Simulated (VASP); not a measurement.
# AlNi3: U from linear response, part 3 of 3

What U does AlNi3 call for? The start is a computed cell from the Materials Project.

VASP 6.6.1, plane waves and PAW; the level of theory is named at each step.

Still holding for the runs below: The k-mesh is coarse for a metal.

So far. Step 6 (Shifted potential, relaxed density, alpha -0.1): The run ends at a pressure of 6.37 GPa, with forces up to 0.012 eV/Å. Step 7 (Shifted potential, frozen density, alpha 0.1): Energy at zero smearing: -44.72558 eV.

**8. Shifted potential, relaxed density, alpha 0.1**

Level of this step: PBE, with a shift of one shell's potential, spin-polarised from a ferromagnetic start; plane waves and PAW (Ni, Ni, Al) (VASP).

Input file INCAR:

```
SYSTEM = AlNi3
PREC = Accurate
ENCUT = 350
EDIFF = 1E-06
NELM = 150
ISMEAR = 1
SIGMA = 0.05
LREAL = .FALSE.
ALGO = Normal
GGA = PE
NBANDS = 52
ISPIN = 2
MAGMOM = 1 1 1 1 1 1 0 0
LASPH = .TRUE.
LMAXMIX = 4
LORBIT = 11
LWAVE = .FALSE.
LCHARG = .FALSE.
KPAR = 2
AMIX = 0.2
BMIX = 1E-04
AMIX_MAG = 0.8
BMIX_MAG = 1E-04
LDAU = .TRUE.
LDAUTYPE = 3
LDAUL = 2 -1 -1
LDAUU = 0.1 0 0
LDAUJ = 0.1 0 0
```

Input file POSCAR:

```
AlNi3
1.0
    7.0461094534      0.0000000000      0.0000000000
    0.0000000000      3.5230547267      0.0000000000
    0.0000000000      0.0000000000      3.5230547267
Ni Ni Al
1 5 2
Direct
    0.2500000000      0.5000000000      0.0000000000
    0.7500000000      0.5000000000      0.0000000000
    0.2500000000      0.0000000000      0.5000000000
    0.7500000000      0.0000000000      0.5000000000
    0.0000000000      0.5000000000      0.5000000000
    0.5000000000      0.5000000000      0.5000000000
    0.0000000000      0.0000000000      0.0000000000
    0.5000000000      0.0000000000      0.0000000000
```

Input file KPOINTS:

```
Automatic mesh
0
Gamma
2 4 4
0 0 0
```

Potentials, in the order of the species: Ni, Ni and Al (PBE family, release 64).

On the command line:

```bash
mpirun -np 2 vasp_std
```

The program printed:

```text
[... set-up lines as in an earlier step ...]
 entering main loop
       N       E                     dE             d eps       ncg     rms          rms(c)
DAV:   1    -0.447258391527E+02   -0.44726E+02   -0.35998E-03  4956   0.131E+00    0.562E-01
DAV:   2    -0.447374867944E+02   -0.11648E-01   -0.56762E-02  4476   0.480E+00    0.138E+00
DAV:   3    -0.447236774336E+02    0.13809E-01   -0.36164E-02  4500   0.371E+00    0.199E-01
DAV:   4    -0.447234731893E+02    0.20424E-03   -0.12442E-03  5060   0.684E-01    0.694E-02
DAV:   5    -0.447234804955E+02   -0.73063E-05   -0.23094E-04  4896   0.254E-01    0.633E-02
DAV:   6    -0.447234608199E+02    0.19676E-04   -0.50099E-05  4400   0.155E-01    0.354E-02
DAV:   7    -0.447234513795E+02    0.94405E-05   -0.21057E-05  4292   0.405E-02    0.130E-02
DAV:   8    -0.447234497636E+02    0.16159E-05   -0.40222E-06  3824   0.244E-02    0.707E-03
DAV:   9    -0.447234495829E+02    0.18071E-06   -0.12377E-06  2040   0.246E-02
   1 F= -.44723450E+02 E0= -.44722912E+02  d E =-.161301E-02  mag=     0.3804
```

It took 36 s on 2 MPI ranks of Intel Xeon Platinum 8259CL at 2.50GHz (Skylake/Cascade Lake), shared host; peak memory 0.43 GiB; 60 s of CPU time.

From OUTCAR (step 8):

```text
  Total        3.3202236      3.3181932      3.3297917      0.0000000      0.0000000      0.0000000
  in kB       60.8260684     60.7888720     61.0013555      0.0000000      0.0000000      0.0000000
  external PRESSURE =      60.8720986 kB  Pullay stress =       0.0000000 kB

 POSITION                                       TOTAL-FORCE (eV/Angst)
 -----------------------------------------------------------------------------------
      1.76153      1.76153      0.00000        -0.000000      0.000000      0.000000
      5.28458      1.76153      0.00000        -0.000000      0.000000      0.000000
      1.76153      0.00000      1.76153        -0.000000      0.000000      0.000000
      5.28458      0.00000      1.76153        -0.000000      0.000000      0.000000
      0.00000      1.76153      1.76153         0.002544      0.000000      0.000000
      3.52305      1.76153      1.76153        -0.002544      0.000000      0.000000
      0.00000      0.00000      0.00000         0.011588      0.000000      0.000000
      3.52305      0.00000      0.00000        -0.011588      0.000000      0.000000
 -----------------------------------------------------------------------------------
    total drift:                                0.000000     -0.000000     -0.000000

  FREE ENERGIE OF THE ION-ELECTRON SYSTEM (eV)
  ---------------------------------------------------
  free  energy   TOTEN  =       -44.7234495829 eV

  energy  without entropy=      -44.7218365755  energy(sigma->0) =      -44.72291191

 magnetization (x)
# of ion       s       p       d       tot
------------------------------------------
    1        0.001   0.002   0.059   0.062
    2        0.001   0.002   0.057   0.061
    3        0.001   0.002   0.058   0.061
    4        0.001   0.002   0.060   0.063
    5        0.001   0.002   0.059   0.062
    6        0.001   0.002   0.059   0.062
    7        0.002  -0.000   0.000   0.002
    8        0.002  -0.000   0.000   0.002
--------------------------------------------------
tot          0.009   0.013   0.351   0.372

[... 2 parts as in an earlier step ...]

[... 1 further part left out ...]
[key lines of the parts left out:]
E-fermi :   9.9800
```

Energy at zero smearing: -44.72291 eV.

The run ends at a pressure of 6.09 GPa, with forces up to 0.012 eV/Å.

**9. Shifted potential, frozen density, alpha 0.2**

Changes to INCAR since step 8:

```diff
@@ -26,3 +26,4 @@
 LDAUL = 2 -1 -1
-LDAUU = 0.1 0 0
-LDAUJ = 0.1 0 0
+LDAUU = 0.2 0 0
+LDAUJ = 0.2 0 0
+ICHARG = 11
```

POSCAR is that of step 8.

KPOINTS is that of step 8.

The WAVECAR or CHGCAR of an earlier step is read.

On the command line:

```bash
mpirun -np 2 vasp_std
```

The program printed:

```text
[... set-up lines as in an earlier step ...]
 entering main loop
       N       E                     dE             d eps       ncg     rms          rms(c)
DAV:   1    -0.455773132512E+02   -0.45577E+02   -0.14210E-02  4928   0.259E+00
DAV:   2    -0.455777510334E+02   -0.43778E-03   -0.43778E-03  4040   0.303E-01
DAV:   3    -0.455777525289E+02   -0.14955E-05   -0.14940E-05  4584   0.169E-02
DAV:   4    -0.455777525483E+02   -0.19418E-07   -0.20537E-07  2132   0.199E-03
   1 F= -.45577753E+02 E0= -.45577505E+02  d E =-.742297E-03  mag=     0.4174
```

Elapsed: 15 s, on 2 MPI ranks; peak memory 0.42 GiB.

Parts of OUTCAR (step 9):

```text
  Total        6.8855565      6.9447385      6.6493861      0.0000000      0.0000000      0.0000000
  in kB      126.1425094    127.2267154    121.8158981      0.0000000      0.0000000      0.0000000
  external PRESSURE =     125.0617076 kB  Pullay stress =       0.0000000 kB

 POSITION                                       TOTAL-FORCE (eV/Angst)
 -----------------------------------------------------------------------------------
      1.76153      1.76153      0.00000         0.000000      0.000000      0.000000
      5.28458      1.76153      0.00000        -0.000000      0.000000      0.000000
      1.76153      0.00000      1.76153         0.000000      0.000000      0.000000
      5.28458      0.00000      1.76153        -0.000000      0.000000      0.000000
      0.00000      1.76153      1.76153         0.025692      0.000000      0.000000
      3.52305      1.76153      1.76153        -0.025692      0.000000      0.000000
      0.00000      0.00000      0.00000         0.076434      0.000000      0.000000
      3.52305      0.00000      0.00000        -0.076434      0.000000      0.000000
 -----------------------------------------------------------------------------------
    total drift:                                0.000000     -0.000000     -0.000000

  FREE ENERGIE OF THE ION-ELECTRON SYSTEM (eV)
  ---------------------------------------------------
  free  energy   TOTEN  =       -45.5777525483 eV

  energy  without entropy=      -45.5770102511  energy(sigma->0) =      -45.57750512

 magnetization (x)
# of ion       s       p       d       tot
------------------------------------------
    1       -0.000   0.001   0.053   0.054
    2        0.001   0.001   0.052   0.054
    3        0.001   0.001   0.052   0.054
    4       -0.000   0.001   0.060   0.061
    5        0.000   0.001   0.054   0.056
    6        0.000   0.001   0.054   0.056
    7        0.002  -0.001   0.000   0.001
    8        0.002  -0.001   0.000   0.001
--------------------------------------------------
tot          0.006   0.006   0.324   0.336

[... 2 parts as in an earlier step ...]

[... 1 further part left out ...]
[key lines of the parts left out:]
E-fermi :   9.9596
```

Energy at zero smearing: -45.57751 eV.

**10. Shifted potential, relaxed density, alpha 0.2**

Changes to INCAR since step 9:

```diff
@@ -28,2 +28 @@
 LDAUJ = 0.2 0 0
-ICHARG = 11
```

POSCAR is that of step 9.

KPOINTS is that of step 9.

On the command line:

```bash
mpirun -np 2 vasp_std
```

The program printed:

```text
[... set-up lines as in an earlier step ...]
 entering main loop
       N       E                     dE             d eps       ncg     rms          rms(c)
DAV:   1    -0.455773612533E+02   -0.45577E+02   -0.14225E-02  4920   0.261E+00    0.110E+00
DAV:   2    -0.456242866649E+02   -0.46925E-01   -0.22524E-01  4468   0.954E+00    0.280E+00
DAV:   3    -0.455700169058E+02    0.54270E-01   -0.18773E-01  4528   0.750E+00    0.542E-01
DAV:   4    -0.455681247121E+02    0.18922E-02   -0.74346E-03  5024   0.167E+00    0.159E-01
[...]
DAV:   8    -0.455680722222E+02    0.24667E-05   -0.29298E-05  4348   0.112E-01    0.247E-02
DAV:   9    -0.455680694355E+02    0.27867E-05   -0.10370E-05  4168   0.637E-02    0.109E-02
DAV:  10    -0.455680697515E+02   -0.31595E-06   -0.28033E-06  2864   0.225E-02
   1 F= -.45568070E+02 E0= -.45567457E+02  d E =-.183720E-02  mag=     0.3431
```

Run time: 39 s. Hardware: 2 MPI ranks; peak memory 0.44 GiB; 65 s of CPU time.

OUTCAR, selected parts (step 10):

```text
  Total        3.2478966      3.2476107      3.2661979      0.0000000      0.0000000      0.0000000
  in kB       59.5010480     59.4958101     59.8363249      0.0000000      0.0000000      0.0000000
  external PRESSURE =      59.6110610 kB  Pullay stress =       0.0000000 kB

 POSITION                                       TOTAL-FORCE (eV/Angst)
 -----------------------------------------------------------------------------------
      1.76153      1.76153      0.00000        -0.000000      0.000000      0.000000
      5.28458      1.76153      0.00000        -0.000000      0.000000      0.000000
      1.76153      0.00000      1.76153        -0.000000      0.000000      0.000000
      5.28458      0.00000      1.76153        -0.000000      0.000000      0.000000
      0.00000      1.76153      1.76153         0.004840      0.000000      0.000000
      3.52305      1.76153      1.76153        -0.004840      0.000000      0.000000
      0.00000      0.00000      0.00000         0.023434      0.000000      0.000000
      3.52305      0.00000      0.00000        -0.023434      0.000000      0.000000
 -----------------------------------------------------------------------------------
    total drift:                                0.000000      0.000000     -0.000000

  FREE ENERGIE OF THE ION-ELECTRON SYSTEM (eV)
  ---------------------------------------------------
  free  energy   TOTEN  =       -45.5680697515 eV

  energy  without entropy=      -45.5662325500  energy(sigma->0) =      -45.56745735

 magnetization (x)
# of ion       s       p       d       tot
------------------------------------------
    1        0.000   0.002   0.054   0.056
    2        0.001   0.002   0.051   0.054
    3        0.001   0.002   0.051   0.054
    4        0.000   0.002   0.055   0.058
    5        0.001   0.002   0.054   0.056
    6        0.001   0.002   0.054   0.056
    7        0.002  -0.000   0.000   0.001
    8        0.002  -0.000   0.000   0.001
--------------------------------------------------
tot          0.007   0.011   0.319   0.337

[... 2 parts as in an earlier step ...]

[... 1 further part left out ...]
[key lines of the parts left out:]
E-fermi :   9.9753
```

Energy at zero smearing: -45.56746 eV.

The run ends at a pressure of 5.96 GPa, with forces up to 0.023 eV/Å.

**11. Summary**

This step: linear-response U, PBE; plane waves and PAW (VASP 6.6.1).

No new run; the numbers come from the runs before.

Numbers from this step:

- bare response: 0.6590 e/eV
- screened response: 0.1510 e/eV
- U from linear response: 5.105 eV

Electrons in the shell of the shifted atom against potential shift:

```csv
potential shift (eV),frozen density (e),relaxed density (e)
-0.200,8.26,8.37
-0.100,8.33,8.38
0.000,8.40,8.40
0.100,8.46,8.41
0.200,8.52,8.43
```

**12. Outcome**

| Item | Value |
| --- | --- |
| U from linear response | 5.11 eV |
| bare response | 0.659 e/eV |
| screened response | 0.151 e/eV |

What this shows: Linear response gives U = 5.1 eV for the d shell of Ni. U = 1/χ − 1/χ₀, with χ the screened and χ₀ the bare slope of the shell's charge; in this program a positive shift raises the charge. The charges are printed to three decimals, which adds noise to both slopes. The value belongs to this projector sphere, magnetic state and cell; a small cell changes it, since the images are shifted too. The bare response exceeds the screened one, as it must for a positive U.

[Lines on the potential files, build, host, timing and source positions are cut from VASP's logs without a mark.]

[Logs are printed without paths, hosts, clocks, repeated set-up lines and the standing remarks that a program may print on its own settings, such as how far it seeks lower states.]

[Hosts, paths, dates, database ids (printed as entryN), source tags and the programs' standing remarks are cut or masked in the printed files.]

[Runs that stopped without an error message from VASP are left out.]

[In band tables of VASP the shares of atoms and orbitals are scaled to a sum of 1 inside the atoms' spheres.]
